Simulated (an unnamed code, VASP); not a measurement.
# InPt3C: VASP beside the unnamed code, part 2 of 2

One calculation is typed for both programs; each brings its own data sets. How far apart do they land? The cell is taken from a series of runs on this material, whose earlier steps may have relaxed, scaled, displaced or heated it; both programs get it as it stands.

VASP 6.6.1 and the unnamed code.

So far. Step 2 (VASP: single point, PBEsol, pair 1): The run ends at a pressure of 0.18 GPa, with forces up to 0.27 eV/Å. Step 3 (unnamed code: single point, PBEsol, pair 1): The run ends at a pressure of 0.00 GPa, with forces up to 0.27 eV/Å.

### 5. VASP: single point, PBEsol, pair 2

Level of this step: PBEsol; plane waves and PAW (In_d, Pt, C) (VASP).

With cell and atoms fixed, the geometry can't cause a difference; cores, projectors, grids and the points listed under the comparison can.

INCAR

```
SYSTEM = InPt3C
PREC = Accurate
ENCUT = 600
EDIFF = 1E-06
NELM = 120
ISMEAR = 1
SIGMA = 0.2
LREAL = .FALSE.
ALGO = Normal
GGA = PS
NBANDS = 58
LASPH = .TRUE.
LORBIT = 11
LWAVE = .FALSE.
LCHARG = .FALSE.
ISIF = 2
GGA_COMPAT = .FALSE.
KPAR = 2
```

POSCAR

```
InPt3C
1.0
   -4.1977651068      0.0000000000      0.0000000000
    0.0000000000     -4.1977651068     -4.1977651068
    0.0000000000     -4.1977651068      4.1977651068
In Pt C
2 6 2
Direct
    0.0000000000      0.5000000000      0.5000000000
    0.0000000000      0.0000000000      0.0000000000
    0.5000000000      0.7500000000      0.2500000000
    0.5000000000      0.2500000000      0.7500000000
    0.5190577600      0.7500000000      0.7500000000
    0.4809422400      0.2500000000      0.2500000000
    0.0000000000      0.0000000000      0.5000000000
    0.0000000000      0.5000000000      0.0000000000
    0.5000000000      0.0000000000      0.5000000000
    0.5000000000      0.5000000000      0.0000000000
```

KPOINTS

```
Automatic mesh
0
Gamma
8 6 6
0 0 0
```

The projector-augmented-wave data sets are In_d, Pt and C (PBE family, release 64).

The run is started by

```bash
$ mpirun -np 2 vasp_std
```

Numbers of over 12 decimals in the logs are rounded to 6 here.

Log:

```text
[banner, memory and clock lines left out]
running    2 mpi-ranks, on    1 nodes
[...]
[... a notice as in an earlier step ...]

 LDA part: xc-table for (Slater+PW92), standard interpolation
 POSCAR, INCAR and KPOINTS ok, starting setup
[...]
entering main loop
       N       E                     dE             d eps       ncg     rms          rms(c)
DAV:   1     0.109337750520E+04    0.10934E+04   -0.46667E+04  7580   0.215E+03
DAV:   2     0.101304751500E+03   -0.99207E+03   -0.94303E+03  7916   0.559E+02
DAV:   3    -0.550247543365E+02   -0.15633E+03   -0.14195E+03  8144   0.191E+02
DAV:   4    -0.686108722411E+02   -0.13586E+02   -0.12911E+02 10320   0.547E+01
[...]
DAV:  13    -0.647613309649E+02    0.38082E-05   -0.91863E-05  9960   0.734E-02    0.210E-02
DAV:  14    -0.647613288774E+02    0.20875E-05   -0.90570E-06  8712   0.245E-02    0.107E-02
DAV:  15    -0.647613281435E+02    0.73393E-06   -0.16566E-06  5024   0.710E-03
   1 F= -.64761328E+02 E0= -.64760215E+02  d E =-.333878E-02
```

From OUTCAR (step 5):

```text
  Total        0.3466397      0.4349709     -0.1905747     -0.0000000      0.0000000      0.0000000
  in kB        3.7540879      4.7107102     -2.0639130     -0.0000000      0.0000000      0.0000000
  external PRESSURE =       2.1336283 kB  Pullay stress =       0.0000000 kB

 POSITION                                       TOTAL-FORCE (eV/Angst)
 -----------------------------------------------------------------------------------
      0.00000     -4.19777      0.00000         0.000000     -0.000000     -0.000000
      0.00000      0.00000      0.00000         0.000000     -0.000000     -0.000000
     -2.09888     -4.19777     -2.09888        -0.000000      0.000000     -0.000000
     -2.09888     -4.19777      2.09888         0.000000      0.000000     -0.000000
     -2.17888     -6.29665      0.00000        -0.499105     -0.000000      0.000000
     -2.01888     -2.09888      0.00000         0.499105     -0.000000      0.000000
      0.00000     -2.09888      2.09888         0.000000     -0.000000     -0.000000
      0.00000     -2.09888     -2.09888         0.000000     -0.000000     -0.000000
     -2.09888     -2.09888      2.09888         0.000000     -0.000000     -0.000000
     -2.09888     -2.09888     -2.09888         0.000000      0.000000     -0.000000
 -----------------------------------------------------------------------------------
    total drift:                               -0.000000     -0.000000      0.000000

  FREE ENERGIE OF THE ION-ELECTRON SYSTEM (eV)
  ---------------------------------------------------
  free  energy   TOTEN  =       -64.7613281435 eV

  energy  without entropy=      -64.7579893608  energy(sigma->0) =      -64.76021522

[... 2 parts as in an earlier step ...]

[... 1 further part left out ...]
[key lines of the parts left out:]
E-fermi :  10.7241
```

The run ends at a pressure of 0.21 GPa, with forces up to 0.50 eV/Å.

### 6. The unnamed code: single point, PBEsol, pair 2

The same cell, functional, mesh and smearing now go to the unnamed code, which takes its cutoff from its data sets.

The cell is taken from a series of runs on this material, whose earlier steps may have relaxed, scaled, displaced or heated it; both programs get it as it stands.

input.yaml

```yaml
crystal:
  lattice:
    - [-4.1977651068, 0.0, 0.0]
    - [0.0, -4.1977651068, -4.1977651068]
    - [0.0, -4.1977651068, 4.1977651068]
  atoms:
    - { symbol: In, position: [0.0, 0.5, 0.5] }
    - { symbol: In, position: [0.0, 1.0, 1.0] }
    - { symbol: Pt, position: [0.5, 0.75, 0.25] }
    - { symbol: Pt, position: [0.5, 0.25, 0.75] }
    - { symbol: Pt, position: [0.51905776, 0.75, 0.75] }
    - { symbol: Pt, position: [0.48094224, 0.25, 0.25] }
    - { symbol: Pt, position: [1.0, 0.0, 0.5] }
    - { symbol: Pt, position: [1.0, 0.5, 0.0] }
    - { symbol: C, position: [0.5, 0.0, 0.5] }
    - { symbol: C, position: [0.5, 0.5, 0.0] }
kpoints:
  mp_grid: { grid: [8, 6, 6] }
hamiltonian:
  xc: pbesol
  pseudopotentials: { kind: paw, paw: { folder: soft_1 }, xc_functional: pbe }
scf:
  occupations: { method: methfessel_paxton, width: 0.2 }
output:
  forces: true
  stress: true
  eigenvalues: true
```

The run is started by

```bash
$ dft run input.yaml --threads 4 --pin off --max-ram 10240MiB --backend cpu --events-out ev --progress --plain --runs-dir out
```

Log:

```text
[...]
Crystal: 10 atoms, lattice volume = 147.940 Å³
Basis set: ecut = 420 eV, 2871 PW (Γ), exchange–correlation on 60×80×80 points (8 copies of the dense FFT grid, shifted against one another)
Bands: 86, of which v1, the nominal top of the filled ones, is band 71 counted from 1 (70 counted from 0)
Symmetry: 8 space group operations
[...]
k-points: 65 of 288
[...]
k-point 0: bands = [... 67 lower, 18.4616, 18.4814, 18.4976, 18.9436, 18.9466, 20.2985, 20.8888, 20.9050, ... 11 higher]
  k-point 1: bands = [... 67 lower, 18.4031, 18.6102, 18.6373, 18.9573, 19.1480, 20.1873, 20.4760, 21.1274, ... 11 higher]
  k-point 2: bands = [... 67 lower, 18.1880, 18.8746, 18.9711, 19.0474, 19.5000, 19.8848, 20.0462, 21.8109, ... 11 higher]
  k-point 64: bands = [... 67 lower, 17.9217, 18.8927, 18.9417, 18.9639, 18.9658, 20.3782, 20.4857, 21.5769, ... 11 higher]
[key lines of the parts left out:]
SCF converged after 9 iterations
Free energy (F): -85854.354974 eV
Fermi energy:    19.416008 eV
P = ⅓ Tr σ = 0.0243 GPa (0.243 kbar)
```

The job ended after 16 s (4 threads of Arm Neoverse V1, shared host; peak memory 0.94 GiB).

The run ends at a pressure of 0.02 GPa, with forces up to 0.50 eV/Å.

### 7. Differences

What differs besides the data sets and the points named for the pairs above, as far as they apply: the data sets hold 142 valence electrons in the unnamed code (on its PAW soft_1 files) and 94 in VASP. Total energies have different zeros and are not compared.

Both answers:

```
      quantity  unnamed  VASP  difference
pressure (GPa)    0.02  0.21       -0.19
```

Forces (eV/Å; atoms numbered as in POSCAR):

```
atom       unnamed x, y, z          VASP x, y, z
 In1   0.000, 0.000, 0.000   0.000, 0.000, 0.000
 In2   0.000, 0.000, 0.000   0.000, 0.000, 0.000
 Pt3   0.000, 0.000, 0.000   0.000, 0.000, 0.000
 Pt4   0.000, 0.000, 0.000   0.000, 0.000, 0.000
 Pt5  -0.497, 0.000, 0.000  -0.499, 0.000, 0.000
 Pt6   0.497, 0.000, 0.000   0.499, 0.000, 0.000
 Pt7   0.000, 0.000, 0.000   0.000, 0.000, 0.000
 Pt8   0.000, 0.000, 0.000   0.000, 0.000, 0.000
  C9   0.000, 0.000, 0.000   0.000, 0.000, 0.000
 C10   0.000, 0.000, 0.000   0.000, 0.000, 0.000
```

The forces differ by 0.5 meV/Å r.m.s., which is 0.4 % of the r.m.s. force of 0.129 eV/Å (both taken over all components).

### 8. VASP: single point, PBEsol, pair 3

With cell and atoms fixed, the geometry can't cause a difference; cores, projectors, grids and the points listed under the comparison can.

INCAR is that of step 5.

Edit POSCAR of step 5 so:

```diff
@@ -12,4 +12,4 @@
     0.5000000000      0.2500000000      0.7500000000
-    0.5190577600      0.7500000000      0.7500000000
-    0.4809422400      0.2500000000      0.2500000000
+    0.5333510800      0.7500000000      0.7500000000
+    0.4666489200      0.2500000000      0.2500000000
     0.0000000000      0.0000000000      0.5000000000
```

KPOINTS is that of step 5.

The run is started by

```bash
$ mpirun -np 2 vasp_std
```

Log:

```text
[... set-up lines as in an earlier step ...]
 entering main loop
       N       E                     dE             d eps       ncg     rms          rms(c)
DAV:   1     0.109292028525E+04    0.10929E+04   -0.46677E+04  7596   0.215E+03
DAV:   2     0.100819726825E+03   -0.99210E+03   -0.94290E+03  7924   0.559E+02
DAV:   3    -0.550816337845E+02   -0.15590E+03   -0.14143E+03  8132   0.191E+02
DAV:   4    -0.686844397724E+02   -0.13603E+02   -0.12853E+02 10296   0.547E+01
[...]
DAV:  13    -0.648342804392E+02    0.53387E-05   -0.10997E-04 10076   0.805E-02    0.222E-02
DAV:  14    -0.648342775402E+02    0.28990E-05   -0.11843E-05  9090   0.274E-02    0.121E-02
DAV:  15    -0.648342765725E+02    0.96770E-06   -0.21808E-06  5670   0.771E-03
   1 F= -.64834277E+02 E0= -.64832881E+02  d E =-.418789E-02
```

OUTCAR, selected parts (step 8):

```text
  Total        0.6646869      0.8532597     -0.6744044     -0.0000000      0.0000000      0.0000000
  in kB        7.1985211      9.2407540     -7.3037613     -0.0000000      0.0000000      0.0000000
  external PRESSURE =       3.0451713 kB  Pullay stress =       0.0000000 kB

 POSITION                                       TOTAL-FORCE (eV/Angst)
 -----------------------------------------------------------------------------------
      0.00000     -4.19777      0.00000         0.000000     -0.000000      0.000000
      0.00000      0.00000      0.00000         0.000000     -0.000000      0.000000
     -2.09888     -4.19777     -2.09888         0.000000     -0.000000      0.000000
     -2.09888     -4.19777      2.09888         0.000000     -0.000000      0.000000
     -2.23888     -6.29665      0.00000        -0.684107      0.000000      0.000000
     -1.95888     -2.09888      0.00000         0.684107      0.000000      0.000000
      0.00000     -2.09888      2.09888         0.000000     -0.000000      0.000000
      0.00000     -2.09888     -2.09888         0.000000     -0.000000      0.000000
     -2.09888     -2.09888      2.09888         0.000000     -0.000000     -0.000000
     -2.09888     -2.09888     -2.09888         0.000000     -0.000000     -0.000000
 -----------------------------------------------------------------------------------
    total drift:                               -0.000000     -0.000000      0.000000

  FREE ENERGIE OF THE ION-ELECTRON SYSTEM (eV)
  ---------------------------------------------------
  free  energy   TOTEN  =       -64.8342765725 eV

  energy  without entropy=      -64.8300886776  energy(sigma->0) =      -64.83288061

[... 2 parts as in an earlier step ...]

[... 1 further part left out ...]
[key lines of the parts left out:]
E-fermi :  10.7226
```

The run ends at a pressure of 0.30 GPa, with forces up to 0.68 eV/Å.

### 9. The unnamed code: single point, PBEsol, pair 3

The same cell, functional, mesh and smearing now go to the unnamed code, which takes its cutoff from its data sets.

The cell is taken from a series of runs on this material, whose earlier steps may have relaxed, scaled, displaced or heated it; both programs get it as it stands.

Edit input.yaml of step 6 so:

```diff
@@ -10,4 +10,4 @@
     - { symbol: Pt, position: [0.5, 0.25, 0.75] }
-    - { symbol: Pt, position: [0.51905776, 0.75, 0.75] }
-    - { symbol: Pt, position: [0.48094224, 0.25, 0.25] }
+    - { symbol: Pt, position: [0.53335108, 0.75, 0.75] }
+    - { symbol: Pt, position: [0.46664892, 0.25, 0.25] }
     - { symbol: Pt, position: [1.0, 0.0, 0.5] }
```

The run is started by

```bash
$ dft run input.yaml --threads 4 --pin off --max-ram 10240MiB --backend cpu --events-out ev --progress --plain --runs-dir out
```

Log:

```text
[...]
Crystal: 10 atoms, lattice volume = 147.940 Å³
Basis set: ecut = 420 eV, 2871 PW (Γ), exchange–correlation on 60×80×80 points (8 copies of the dense FFT grid, shifted against one another)
Bands: 86, of which v1, the nominal top of the filled ones, is band 71 counted from 1 (70 counted from 0)
Symmetry: 8 space group operations
[...]
k-points: 65 of 288
[...]
k-point 0: bands = [... 67 lower, 18.4141, 18.4611, 18.5034, 18.9125, 18.9209, 20.1685, 20.9161, 20.9622, ... 11 higher]
  k-point 1: bands = [... 67 lower, 18.3702, 18.5909, 18.6177, 18.9315, 19.1309, 20.0737, 20.5427, 21.1913, ... 11 higher]
  k-point 2: bands = [... 67 lower, 18.1626, 18.8535, 18.9313, 19.0322, 19.5047, 19.8157, 20.0979, 21.8281, ... 11 higher]
  k-point 64: bands = [... 67 lower, 17.9425, 18.7880, 18.9088, 18.9671, 18.9720, 20.3540, 20.6561, 21.5262, ... 11 higher]
[key lines of the parts left out:]
SCF converged after 8 iterations
Free energy (F): -85854.427592 eV
Fermi energy:    19.414193 eV
P = ⅓ Tr σ = 0.1179 GPa (1.179 kbar)
```

Wall time 14 s (4 threads of Arm Neoverse V1, shared host); peak memory 0.94 GiB.

The run ends at a pressure of 0.12 GPa, with forces up to 0.68 eV/Å.

### 10. Side by side

What differs besides the data sets and the points named for the pairs above, as far as they apply: the data sets hold 142 valence electrons in the unnamed code (on its PAW soft_1 files) and 94 in VASP. Total energies have different zeros and are not compared.

Both answers:

```csv
quantity,unnamed code,VASP,difference
pressure (GPa),0.12,0.30,-0.19
```

Forces (eV/Å; atoms numbered as in POSCAR):

```
atom       unnamed x, y, z          VASP x, y, z
 In1   0.000, 0.000, 0.000   0.000, 0.000, 0.000
 In2   0.000, 0.000, 0.000   0.000, 0.000, 0.000
 Pt3   0.000, 0.000, 0.000   0.000, 0.000, 0.000
 Pt4   0.000, 0.000, 0.000   0.000, 0.000, 0.000
 Pt5  -0.681, 0.000, 0.000  -0.684, 0.000, 0.000
 Pt6   0.681, 0.000, 0.000   0.684, 0.000, 0.000
 Pt7   0.000, 0.000, 0.000   0.000, 0.000, 0.000
 Pt8   0.000, 0.000, 0.000   0.000, 0.000, 0.000
  C9   0.000, 0.000, 0.000   0.000, 0.000, 0.000
 C10   0.000, 0.000, 0.000   0.000, 0.000, 0.000
```

The forces differ by 0.7 meV/Å r.m.s., which is 0.4 % of the r.m.s. force of 0.177 eV/Å (both taken over all components).

### 11. Outcome

```
r.m.s. force difference (single point, PBEsol, pair 1) : 0.26 meV/Å
r.m.s. force difference (single point, PBEsol, pair 2) : 0.54 meV/Å
r.m.s. force difference (single point, PBEsol, pair 3) : 0.73 meV/Å
```

What this shows: The r.m.s. force difference is 0.73 meV/Å (single point, PBEsol, pair 3), within the 12 meV/Å picked in this series as the mark of a large difference. The data sets hold unlike numbers of valence electrons (142 in the unnamed code and 94 in VASP), so part of the differences may come from the potentials. 5 further pairs of this series are not shown here. How closely two codes agree says nothing of how well the functional describes the real material.

[Lines on the potential files, build, host, timing and source positions are cut from VASP's logs without a mark.]

[Logs are printed without paths, hosts, clocks, repeated set-up lines and the standing remarks that a program may print on its own settings, such as how far it seeks lower states.]

[Hosts, paths, dates, database ids (printed as entryN), source tags and the programs' standing remarks are cut or masked in the printed files.]

[VASP runs that did not converge can be left out without a line of their own.]
